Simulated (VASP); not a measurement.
# La3InN (Pm-3m) in VASP: single point with r2SCAN

Aim: the single point of La3InN with r2SCAN.

All numbers are computed with VASP 6.6.1; they aren't measurements. Logs are shortened: lines on timing, memory, paths and dates and some standing lists are left out, and cuts for length are marked.

## (1) The cell of the first run

Symmetry: Pm-3m, No. 221, cubic system. Conventional cell: a = 5.128 Å, b = 5.128 Å, c = 5.128 Å, α = 90.00°, β = 90.00°, γ = 90.00°. Within 3.4 Å of La (site symmetry 4/mmm) lie 2 N at 2.56 Å. Within 4.8 Å of In (site symmetry m-3m) lie 12 La at 3.63 Å and 8 N at 4.44 Å. N (site symmetry m-3m) has 6 La at 2.56 Å within 3.4 Å.

## (2) Single point, r2SCAN

File POSCAR:

```
La3InN
1.0
    5.1275000000      0.0000000000      0.0000000000
    0.0000000000      5.1275000000      0.0000000000
    0.0000000000      0.0000000000      5.1275000000
La In N
3 1 1
Direct
    0.5000000000      0.5000000000      0.0000000000
    0.0000000000      0.5000000000      0.5000000000
    0.5000000000      0.0000000000      0.5000000000
    0.0000000000      0.0000000000      0.0000000000
    0.5000000000      0.5000000000      0.5000000000
```

File INCAR.step1:

```
SYSTEM = La3InN
PREC = Accurate ; ENCUT = 520
ISMEAR = -1 ; SIGMA = 0.1
LREAL = .False. ; LASPH = .True.
NELM = 80 ; NBANDS = 34
GGA = PE ; ALGO = Normal
EDIFF = 1E-4 ; LWAVE = .True.
LCHARG = .False.
```

File INCAR.step2:

```
SYSTEM = La3InN
PREC = Accurate ; ENCUT = 520
EDIFF = 1E-7 ; ISMEAR = -1
SIGMA = 0.1 ; LREAL = .False.
LASPH = .True. ; NELM = 80
ALGO = Normal ; ISIF = 2
LWAVE = .False. ; LCHARG = .False.
METAGGA = R2SCAN ; LMIXTAU = .True.
NBANDS = 34 ; ISTART = 1
```

File KPOINTS:

```
Automatic mesh
0
Gamma
  5 5 5
  0 0 0
```

Potentials or basis: VASP PAW PBE potentials, release 64 (La, In_d, N).

The run is started by

```console
> cat potpaw_PBE.64/La/POTCAR potpaw_PBE.64/In_d/POTCAR potpaw_PBE.64/N/POTCAR > POTCAR
> cp INCAR.step1 INCAR
> mpirun -np 1 vasp_std > vasp.out
> cp INCAR.step2 INCAR
> mpirun -np 1 vasp_std > vasp.out
```

OUTCAR:

```text
SYSTEM = La3InN
   PREC = Accurate
   ENCUT = 520
   EDIFF = 1E-7
   ISMEAR = -1
   LREAL = .False.
   LASPH = .True.
   NELM = 80
   ISIF = 2
   METAGGA = R2SCAN
   ISTART = 1

 ion  position               nearest neighbor table
   1  0.500  0.500  0.000-   5 2.56   5 2.56   4 3.63   2 3.63   2 3.63   3 3.63   3 3.63   3 3.63
                             4 3.63   3 3.63   2 3.63   4 3.63   2 3.63   4 3.63
   2  0.000  0.500  0.500-   5 2.56   5 2.56   4 3.63   1 3.63   1 3.63   4 3.63   3 3.63   4 3.63
                             4 3.63   1 3.63   3 3.63   3 3.63   1 3.63   3 3.63
   3  0.500  0.000  0.500-   5 2.56   5 2.56   4 3.63   1 3.63   1 3.63   4 3.63   1 3.63   2 3.63
                             2 3.63   1 3.63   2 3.63   4 3.63   4 3.63   2 3.63
   4  0.000  0.000  0.000-   1 3.63   2 3.63   3 3.63   2 3.63   3 3.63   1 3.63   2 3.63   2 3.63
                             1 3.63   3 3.63   3 3.63   1 3.63
   5  0.500  0.500  0.500-   1 2.56   2 2.56   3 2.56   1 2.56   3 2.56   2 2.56

  LATTYP: Found a simple cubic cell.
 ALAT       =     5.1275000000

  Lattice vectors:

 A1 = (   5.1275000000,   0.0000000000,   0.0000000000)
 A2 = (   0.0000000000,   5.1275000000,   0.0000000000)
 A3 = (   0.0000000000,   0.0000000000,   5.1275000000)

Analysis of symmetry for initial positions (statically):
=====================================================================
 Subroutine PRICEL returns:
 Original cell was already a primitive cell.

 Routine SETGRP: Setting up the symmetry group for a
 simple cubic supercell.

 Subroutine GETGRP returns: Found 48 space group operations
 (whereof 48 operations were pure point group operations)
 out of a pool of 48 trial point group operations.

The static configuration has the point symmetry O_h .

Analysis of symmetry for dynamics (positions and initial velocities):
=====================================================================
 Subroutine PRICEL returns:
 Original cell was already a primitive cell.

 Routine SETGRP: Setting up the symmetry group for a
 simple cubic supercell.

 Subroutine GETGRP returns: Found 48 space group operations
 (whereof 48 operations were pure point group operations)
 out of a pool of 48 trial point group operations.

The dynamic configuration has the point symmetry O_h .

 Subroutine INISYM returns: Found 48 space group operations
 (whereof 48 operations are pure point group operations),
 and found     1 'primitive' translations

----------------------------------------------------------------------------------------

                                     Primitive cell

  volume of cell :     134.8084

  direct lattice vectors                    reciprocal lattice vectors
     5.127500000  0.000000000  0.000000000     0.195026816  0.000000000  0.000000000
     0.000000000  5.127500000  0.000000000     0.000000000  0.195026816  0.000000000
     0.000000000  0.000000000  5.127500000     0.000000000  0.000000000  0.195026816

  length of vectors
     5.127500000  5.127500000  5.127500000     0.195026816  0.195026816  0.195026816

  position of ions in fractional coordinates (direct lattice)
     0.500000000  0.500000000  0.000000000
     0.000000000  0.500000000  0.500000000
     0.500000000  0.000000000  0.500000000
     0.000000000  0.000000000  0.000000000
     0.500000000  0.500000000  0.500000000

  ion indices of the primitive-cell ions
   primitive index   ion index
                 1           1
                 2           2
                 3           3
                 4           4
                 5           5

----------------------------------------------------------------------------------------

 KPOINTS: Automatic mesh

Automatic generation of k-mesh.
 Grid dimensions read from file:
 generate k-points for:    5    5    5

 Generating k-lattice:

  Cartesian coordinates                     Fractional coordinates (reciprocal lattice)
     0.039005363  0.000000000  0.000000000     0.200000000  0.000000000  0.000000000
     0.000000000  0.039005363  0.000000000     0.000000000  0.200000000  0.000000000
     0.000000000  0.000000000  0.039005363     0.000000000  0.000000000  0.200000000

  Length of vectors
     0.039005363  0.039005363  0.039005363

  Shift w.r.t. Gamma in fractional coordinates (k-lattice)
     0.000000000  0.000000000  0.000000000

 Subroutine IBZKPT returns following result:
 ===========================================

 Found     10 irreducible k-points:

 Following reciprocal coordinates:
            Coordinates               Weight
  0.000000  0.000000  0.000000      1.000000
  0.200000  0.000000  0.000000      6.000000
  0.400000  0.000000  0.000000      6.000000
  0.200000  0.200000  0.000000     12.000000
  0.400000  0.200000  0.000000     24.000000
  0.400000  0.400000  0.000000     12.000000
  0.200000  0.200000  0.200000      8.000000
  0.400000  0.200000  0.200000     24.000000
  0.400000  0.400000  0.200000     24.000000
  0.400000  0.400000  0.400000      8.000000
   k-points           NKPTS =     10   k-points in BZ     NKDIM =     10   number of bands    NBANDS=     34
   number of dos      NEDOS =    301   number of ions     NIONS =      5
   total plane-waves  NPLWV =  64000
   dimension x,y,z NGX =    40 NGY =   40 NGZ =   40
   dimension x,y,z NGXF=    80 NGYF=   80 NGZF=   80
   ions per type =               3   1   1
   NGX,Y,Z   is equivalent  to a cutoff of  12.97, 12.97, 12.97 a.u.
   NGXF,Y,Z  is equivalent  to a cutoff of  25.94, 25.94, 25.94 a.u.
 SYSTEM =  La3InN
   PREC   = accura    normal or accurate (medium, high low for compatibility)
   ISTART =      1    job   : 0-new  1-cont  2-samecut
   ICHARG =      0    charge: 1-file 2-atom 10-const
   ISPIN  =      1    spin polarized calculation?
   LNONCOLLINEAR =      F non collinear calculations
   LSORBIT =      F    spin-orbit coupling
   LASPH  =      T    aspherical Exc in radial PAW
   ENCUT  =  520.0 eV  38.22 Ry    6.18 a.u.   9.53  9.53  9.53*2*pi/ulx,y,z
   NELM   =     80;   NELMIN=  2; NELMDL=  0     # of ELM steps
   EDIFF  = 0.1E-06   stopping-criterion for ELM
   LREAL  =      F    real-space projection
   EDIFFG = 0.1E-05   stopping-criterion for IOM
   NSW    =      0    number of steps for IOM
   IBRION =     -1    ionic relax: 0-MD 1-quasi-New 2-CG
   NFREE  =      0    steps in history (QN), initial steepest desc. (CG)
   ISIF   =      2    stress and relaxation
   ISYM   =      2    0-nonsym 1-usesym 2-fastsym
   POTIM  = 0.5000    time-step for ionic-motion
   TEBEG  =    0.0;   TEEND  =   0.0 temperature during run
   PSTRESS=    0.0 pullay stress
   NELECT =      51.0000    total number of electrons
   NUPDOWN=      -1.0000    fix difference up-down
   EMIN   =  10.00;   EMAX   =-10.00  energy-range for DOS
   EFERMI =   0.00;   METHOD = LEGACY
   ISMEAR =    -1;   SIGMA  =   0.10  broadening in eV -4-tet -1-fermi 0-gaus
   EFERMI_NEDOS =   21; number of points for ismear=-14 and -15
   IALGO  =     38    algorithm
   IMIX   =      4    mixing-type and parameters
     AMIX     =   0.40;   BMIX     =  1.00
     AMIX_MAG =   1.60;   BMIX_MAG =  1.00
  volume/ion in A,a.u.               =      26.96       181.95
  Fermi-wavevector in a.u.,A,eV,Ry     =   1.184020  2.237474 19.074069  1.401905
  Thomas-Fermi vector in A             =   2.320243
   LORBIT       =      0    0 simple, 1 ext, 2 COOP (PROOUT), +10 PAW based schemes
   METAGGA = R2SCAN    functional components
   LHFCALC =     F    Hartree Fock is set to
   AEXX    =    0.0000 exact exchange contribution
   IVDW    =     0    specifies the selected vdW correction
   LEPSILON=     F    determine dielectric tensor
   LRPA    =     F    only Hartree local field effects (RPA)
 non-spin polarized calculation
  energy-cutoff  :      520.00
  volume of cell :      134.81
 maximum number of plane-waves:      3695
 NGX is ok and might be reduce to    40
   NGX = 19   NGY = 19   NGZ = 19

 number of electron      50.9999987 magnetization

 Free energy of the ion-electron system (eV)
  ---------------------------------------------------
  ext. energy  EPLUGINS =         0.00000000
  ---------------------------------------------------
  free energy    TOTEN  =      -126.28610825 eV

  energy without entropy =     -126.21222998  energy(sigma->0) =     -126.24916912

 E-fermi :   8.3520     XC(G=0): -10.7213

 val. band max:        8.2966463635   @ k =   0.2000   0.2000   0.2000
 cond. band min:       8.3890487514   @ k =   0.4000   0.2000   0.0000
 fundamental gap:      0.0924023878
 Fermi energy:         8.3519627565

 k-point     1 :       0.0000    0.0000    0.0000
  band No.  band energies     occupation
      1     -25.6899      2.00000
      2     -25.3730      2.00000
      3     -25.3730      2.00000
      4      -9.5703      2.00000
      5      -9.5703      2.00000
      6      -9.5703      2.00000
[... 26 lines left out ...]
     33      10.7169      0.00000
     34      10.7169      0.00000

 k-point     2 :       0.2000    0.0000    0.0000
  band No.  band energies     occupation
      1     -25.6637      2.00000
      2     -25.3994      2.00000
      3     -25.3725      2.00000
      4      -9.5786      2.00000
      5      -9.5099      2.00000
      6      -9.5099      2.00000
[... 26 lines left out ...]
     33      10.6949      0.00000
     34      10.6949      0.00000

 k-point     3 :       0.4000    0.0000    0.0000
  band No.  band energies     occupation
      1     -25.6028      2.00000
      2     -25.4604      2.00000
      3     -25.3718      2.00000
      4      -9.5752      2.00000
      5      -9.3839      2.00000
      6      -9.3839      2.00000
[... 26 lines left out ...]
     33      10.5055      0.00000
     34      10.5141      0.00000
[... 186 lines left out ...]
 k-point     9 :       0.4000    0.4000    0.2000
  band No.  band energies     occupation
      1     -25.5196      2.00000
      2     -25.4652      2.00000
      3     -25.4434      2.00000
      4     -10.5804      2.00000
      5      -9.3783      2.00000
      6      -9.1891      2.00000
[... 26 lines left out ...]
     33      10.5788      0.00000
     34      10.6129      0.00000

 k-point    10 :       0.4000    0.4000    0.4000
  band No.  band energies     occupation
      1     -25.4950      2.00000
      2     -25.4643      2.00000
      3     -25.4643      2.00000
      4     -10.8978      2.00000
      5      -9.3770      2.00000
      6      -9.3578      2.00000
[... 26 lines left out ...]
     33      10.5351      0.00000
     34      10.5367      0.00000

------------------------ aborting loop because EDIFF is reached ----------------------------------------

  FORCE on cell =-STRESS in cart. coord.  units (eV):
  Direction    XX          YY          ZZ          XY          YZ          ZX
  --------------------------------------------------------------------------------------
  -------------------------------------------------------------------------------------
  Total        0.3681139      0.3681139      0.3681139     -0.0000000      0.0000000     -0.0000000
  in kB        4.3749770      4.3749770      4.3749770     -0.0000000      0.0000000     -0.0000000
  external PRESSURE =       4.3749770 kB  Pullay stress =       0.0000000 kB

 VOLUME and BASIS-vectors are now :
 -----------------------------------------------------------------------------
  energy-cutoff  :      520.00
  volume of cell :      134.81
      direct lattice vectors                 reciprocal lattice vectors
     5.127500000  0.000000000  0.000000000     0.195026816  0.000000000  0.000000000
     0.000000000  5.127500000  0.000000000     0.000000000  0.195026816  0.000000000
     0.000000000  0.000000000  5.127500000     0.000000000  0.000000000  0.195026816

 POSITION                                       TOTAL-FORCE (eV/Angst)
 -----------------------------------------------------------------------------------
      2.56375      2.56375      0.00000         0.000000      0.000000      0.000000
      0.00000      2.56375      2.56375         0.000000      0.000000      0.000000
      2.56375      0.00000      2.56375         0.000000      0.000000      0.000000
      0.00000      0.00000      0.00000         0.000000      0.000000      0.000000
      2.56375      2.56375      2.56375         0.000000      0.000000      0.000000
 -----------------------------------------------------------------------------------
    total drift:                                0.000000     -0.000000      0.000000

  FREE ENERGIE OF THE ION-ELECTRON SYSTEM (eV)
  ---------------------------------------------------
  free  energy   TOTEN  =      -126.2861082540 eV

  energy  without entropy=     -126.2122299799  energy(sigma->0) =     -126.24916912
```

Wall time 2.9 min (1 thread of Intel Xeon 6975P-C (Granite Rapids), shared host); peak memory 0.29 GiB.

Results:

```yaml
Free_energy: -126.2861 eV
Pressure: 0.4 GPa
Band_gap_on_the_k_mesh: zero (an odd number of electrons rules out a gap without spin polarisation)
```

Levels at points of the mesh, in eV from the Fermi level:
| k point | band 21 | band 22 | band 23 | band 24 | band 25 | band 26 | band 27 | band 28 | band 29 | band 30 |
| --- | --- | --- | --- | --- | --- | --- | --- | --- | --- | --- |
| (0.00, 0.00, 0.00) | -1.75 | -1.75 | -0.85 | -0.85 | -0.75 | -0.75 | -0.75 | 0.82 | 0.82 | 0.82 |

Caveat: the PAW data sets were made with another functional, which shifts forces and pressure a little; spin-orbit coupling is left out, which moves the levels of the heavy elements.

The gap in the log of VASP goes by the Fermi energy; the results here count the filled bands.